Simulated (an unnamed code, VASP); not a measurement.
# AlRu: VASP beside the unnamed code, part 2 of 2

Wanted: the spread between two codes on one cell, functional and k mesh. The structure shown is the end of the unnamed-code relaxation below.

VASP 6.6.1 and the unnamed code.

So far: The structure; the unnamed code: relaxation, LDA; VASP: single point, LDA, pair 1.

**3. VASP: single point, LDA, pair 1 (continued)**

Level of this step: LDA; plane waves and PAW (Al, Ru_pv) (VASP).

Numbers of over 12 decimals in the logs are rounded to 6 here.

Parts of OUTCAR (step 3):

```text
ion  position               nearest neighbor table
   1  0.000  0.000  0.000-   2 2.57   2 2.57   2 2.57   2 2.57   2 2.57   2 2.57   2 2.57   2 2.57

  LATTYP: Found a simple tetragonal cell.
 ALAT       =     2.9258188954
 C/A-ratio  =     1.0397935149

 Subroutine GETGRP returns: Found 16 space group operations
 (whereof 16 operations were pure point group operations)

The static configuration has the point symmetry D_4h.

 Found    405 irreducible k-points:

   k-points           NKPTS =    405   k-points in BZ     NKDIM =    405   number of bands    NBANDS=     14

   dimension x,y,z NGX =    24 NGY =   24 NGZ =   24
   dimension x,y,z NGXF=    48 NGYF=   48 NGZF=   48

   ENCUT  =  500.0 eV  36.75 Ry    6.06 a.u.   5.33  5.33  5.55*2*pi/ulx,y,z

   NELECT =      17.0000    total number of electrons

 k-points in reciprocal lattice and weights: Automatic mesh
   0.00000000  0.00000000  0.00000000       0.000
   0.06250000  0.00000000  0.00000000       0.001
   0.12500000  0.00000000  0.00000000       0.001
   0.18750000  0.00000000  0.00000000       0.001
   0.25000000  0.00000000  0.00000000       0.001
   0.31250000  0.00000000  0.00000000       0.001
   0.37500000  0.00000000  0.00000000       0.001
   0.43750000  0.00000000  0.00000000       0.001
   0.50000000  0.00000000  0.00000000       0.000
[...]
0.50000000  0.43750000  0.50000000       0.001
   0.50000000  0.50000000  0.50000000       0.000

 average (electrostatic) potential at core
       1 -66.4064       2 -68.0508

 E-fermi :  10.9345

 k-point     1 :       0.0000    0.0000    0.0000
  band No.  band energies     occupation
    ...
      2     -30.6459      2.00000
      3     -30.6459      2.00000
      4       1.0912      2.00000
      5       7.1511      2.00000
      6       7.1722      2.00000
      7      11.0351      0.25672
      8      11.0351      0.25672
      9      11.2814     -0.03416
     10      16.2901      0.00000
     11      17.4778      0.00000
    ...

 k-point     2 :       0.0625    0.0000    0.0000
  band No.  band energies     occupation
    ...
      3     -30.6450      2.00000
      4       1.1700      2.00000
      5       7.1829      2.00000
      6       7.2056      2.00000
      7      10.9142      1.17108
      8      11.0460      0.20020
      9      11.1810     -0.07090
     10      16.4658      0.00000
     11      17.0616      0.00000
     12      17.6316      0.00000
    ...

 k-point     3 :       0.1250    0.0000    0.0000
  band No.  band energies     occupation
    ...
      4       1.4035      2.00000
      5       7.2693      2.00000
      6       7.2951      2.00000
      7      10.6025      2.04064
      8      10.9156      1.15949
      9      11.0772      0.07120
     10      16.1410      0.00000
     11      16.9421      0.00000
     12      18.0576      0.00000
     13      21.4545      0.00000
    ...

  Total        0.0693309      0.0693309     -1.0292427      0.0000000     -0.0000000      0.0000000
  in kB        4.2652817      4.2652817    -63.3197150      0.0000000     -0.0000000      0.0000000
  external PRESSURE =     -18.2630505 kB  Pullay stress =       0.0000000 kB

  energy-cutoff  :      500.00
  volume of cell :       26.04
      direct lattice vectors                 reciprocal lattice vectors
     2.925818895  0.000000000  0.000000000     0.341784654  0.000000000  0.000000000
     0.000000000  2.925818895  0.000000000     0.000000000  0.341784654  0.000000000
     0.000000000  0.000000000  3.042247513     0.000000000  0.000000000  0.328704353

 POSITION                                       TOTAL-FORCE (eV/Angst)
 -----------------------------------------------------------------------------------
      0.00000      0.00000      0.00000         0.000000      0.000000      0.000000
      1.46291      1.46291      1.52112         0.000000      0.000000      0.000000
 -----------------------------------------------------------------------------------
    total drift:                                0.000000     -0.000000     -0.000000

  FREE ENERGIE OF THE ION-ELECTRON SYSTEM (eV)
  ---------------------------------------------------
  free  energy   TOTEN  =       -16.1569173466 eV

  energy  without entropy=      -16.1554601276  energy(sigma->0) =      -16.15643161

 total charge
# of ion       s       p       d       tot
------------------------------------------
    1        0.401   0.438   0.000   0.839
    2        0.349   6.257   6.244  12.850
--------------------------------------------------
tot          0.750   6.695   6.244  13.688

[... 3 further parts left out ...]
```

The run ends at a pressure of -1.83 GPa.

**4. Side by side**

Known differences besides the potentials themselves: the data sets hold 19 valence electrons in the unnamed code (on its PAW soft_1 files) and 17 in VASP; the cutoff is 420 eV in the unnamed code and 500 eV in VASP; VASP's log shows a relativistic correction to its local exchange, the unnamed code's none; the unnamed code's pressure holds a Pulay correction, VASP's none. Total energies have different zeros and are not compared.

Both answers:

```csv
quantity,unnamed code,VASP,difference
pressure (GPa),-2.24,-1.83,-0.41
```

**5. The unnamed code: relaxation, LDA**

This run makes the geometry at which the two programs are then compared. The cell compared in this pair holds 26.14 Å³, against 26.04 Å³ for the pair before.

The structure compared here is the end of the unnamed-code relaxation.

input.yaml

```yaml
crystal:
  lattice:
    - [2.9258188954, 0.0, 0.0]
    - [0.0, 2.9258188954, 0.0]
    - [0.0, 0.0, 3.0717838968]
  atoms:
    - { symbol: Al, position: [0.0, 0.0, 0.0] }
    - { symbol: Ru, position: [0.5, 0.5, 0.5] }
kpoints:
  mp_grid: { grid: [16, 16, 16] }
hamiltonian:
  xc: lda
  pseudopotentials: { kind: paw, paw: { folder: soft_1 }, xc_functional: pbe }
scf:
  occupations: { method: methfessel_paxton, width: 0.2 }
output:
  forces: true
  stress: true
  eigenvalues: true
relax:
  adjacent_minimum: "off"
  f_tol: 0.001
  max_steps: 60
  cell: { stress_tol: 0.01, fix: [c, angles] }
```

The run is started by

```console
> dft run input.yaml --threads 4 --pin off --max-ram 10240MiB --backend cpu --events-out ev --progress --plain --runs-dir out
```

The log of the run:

```text
[...]
Crystal: 2 atoms, lattice volume = 26.296 Å³
Basis set: ecut = 420 eV, 503 PW (Γ)
Bands: 14, of which v1, the nominal top of the filled ones, is band 10 counted from 1 (9 counted from 0)
Symmetry: 16 space group operations
[...]
k-points: 405 of 4096
[...]
k-point 404: bands = [... 6 lower, 11.4820, 17.6600, 18.0733, 18.8401, 20.1553, 20.4816, 20.4816, 24.7196]
--- Relaxed structure (4 steps of the walk, 4 accepted, 2 SCFs on fresh bases) ---
[...]
cell:  # Å, volume = 26.1358 Å³
    - [2.916904, 0, 0.0]
    - [0, 2.916904, 0.0]
    - [0.0, 0.0, 3.0717838968]
  atoms:
    - { symbol: Al, position: [0, 0, 0.0] }
    - { symbol: Ru, position: [0.5, 0.5, 0.5] }
[key lines of the parts left out:]
SCF converged after 5 iterations
Free energy (F): -6272.469661 eV
Fermi energy:    16.219676 eV
P = ⅓ Tr σ = -2.9042 GPa (-29.042 kbar)
```

Run time: 12 s. Hardware: 4 threads of Arm Neoverse V1, shared host; peak memory 0.43 GiB.

**6. VASP: single point, LDA, pair 2**

The same cell, functional (in two slightly different forms), mesh and smearing now go to VASP, with its own data sets.

INCAR

```
SYSTEM = AlRu
PREC = Accurate
ENCUT = 500
EDIFF = 1E-06
NELM = 120
ISMEAR = 1
SIGMA = 0.2
LREAL = .FALSE.
ALGO = Normal
GGA = PW92
NBANDS = 14
LASPH = .TRUE.
LORBIT = 11
LWAVE = .FALSE.
LCHARG = .FALSE.
ISIF = 2
GGA_COMPAT = .FALSE.
KPAR = 2
```

POSCAR

```
AlRu
1.0
    2.9169042909      0.0000000000      0.0000000000
    0.0000000000      2.9169042909      0.0000000000
    0.0000000000      0.0000000000      3.0717838968
Al Ru
1 1
Direct
    0.0000000000      0.0000000000      0.0000000000
    0.5000000000      0.5000000000      0.5000000000
```

KPOINTS

```
Automatic mesh
0
Gamma
16 16 16
0 0 0
```

PAW data sets: Al and Ru_pv (LDA family, release 64).

The run is started by

```console
> mpirun -np 2 vasp_std
```

The log of the run:

```text
[banner, memory and clock lines left out]
running    2 mpi-ranks, on    1 nodes
[...]
[... a notice as in an earlier step ...]

 LDA part: xc-table for (Slater(with rela. corr.)+PW92), standard interpolation
 POSCAR, INCAR and KPOINTS ok, starting setup
[...]
entering main loop
       N       E                     dE             d eps       ncg     rms          rms(c)
DAV:   1     0.111718798260E+03    0.11172E+03   -0.92782E+03 11676   0.110E+03
DAV:   2    -0.149820310323E+02   -0.12670E+03   -0.12111E+03 12498   0.316E+02
DAV:   3    -0.168160507048E+02   -0.18340E+01   -0.18226E+01 13986   0.404E+01
DAV:   4    -0.168300141319E+02   -0.13963E-01   -0.13960E-01 14644   0.355E+00
[...]
DAV:  10    -0.161449965260E+02    0.20738E-04   -0.44267E-05 13744   0.766E-02    0.120E-02
DAV:  11    -0.161449954349E+02    0.10911E-05   -0.46236E-06 14310   0.246E-02    0.723E-03
DAV:  12    -0.161449953525E+02    0.82431E-07   -0.12925E-07  9762   0.364E-03
   1 F= -.16144995E+02 E0= -.16144525E+02  d E =-.140990E-02
```

Hardware: 2 MPI ranks of AMD EPYC 7B13 (Zen 3), shared host.

From OUTCAR (step 6):

```text
  Total        0.0685237      0.0685237     -1.3593191      0.0000000      0.0000000      0.0000000
  in kB        4.2006486      4.2006486    -83.3291555      0.0000000      0.0000000      0.0000000
  external PRESSURE =     -24.9759528 kB  Pullay stress =       0.0000000 kB

 POSITION                                       TOTAL-FORCE (eV/Angst)
 -----------------------------------------------------------------------------------
      0.00000      0.00000      0.00000         0.000000      0.000000      0.000000
      1.45845      1.45845      1.53589         0.000000      0.000000      0.000000
 -----------------------------------------------------------------------------------
    total drift:                                0.000000     -0.000000     -0.000000

  FREE ENERGIE OF THE ION-ELECTRON SYSTEM (eV)
  ---------------------------------------------------
  free  energy   TOTEN  =       -16.1449953525 eV

  energy  without entropy=      -16.1435854567  energy(sigma->0) =      -16.14452539

[... 1 part as in an earlier step ...]

[... 2 further parts left out ...]
[key lines of the parts left out:]
E-fermi :  10.8886
```

The run ends at a pressure of -2.50 GPa.

**7. Side by side**

What differs besides the data sets and the points named for the pairs above, as far as they apply: the data sets hold 19 valence electrons in the unnamed code (on its PAW soft_1 files) and 17 in VASP. Total energies have different zeros and are not compared.

Both answers:

```csv
quantity,unnamed code,VASP,difference
pressure (GPa),-2.90,-2.50,-0.41
```

**8. Results**

```
difference in pressure (single point, LDA, pair 1) : -0.41 GPa
difference in pressure (single point, LDA, pair 2) : -0.41 GPa
```

In words: The difference in pressure is -0.41 GPa (single point, LDA, pair 1), within the 1 GPa picked in this series as the mark of a large difference. The data sets hold unlike numbers of valence electrons (19 in the unnamed code and 17 in VASP), so part of the differences may come from the potentials. Such differences can come from data sets, numerical settings and the points named under the comparisons, not from the functional's error against experiment.

[Lines on the potential files, build, host, timing and source positions are cut from VASP's logs without a mark.]

[Logs are printed without paths, hosts, clocks, repeated set-up lines and the standing remarks that a program may print on its own settings, such as how far it seeks lower states.]

[Hosts, paths, dates, database ids (printed as entryN), source tags and the programs' standing remarks are cut or masked in the printed files.]

[VASP runs that did not converge can be left out without a line of their own.]
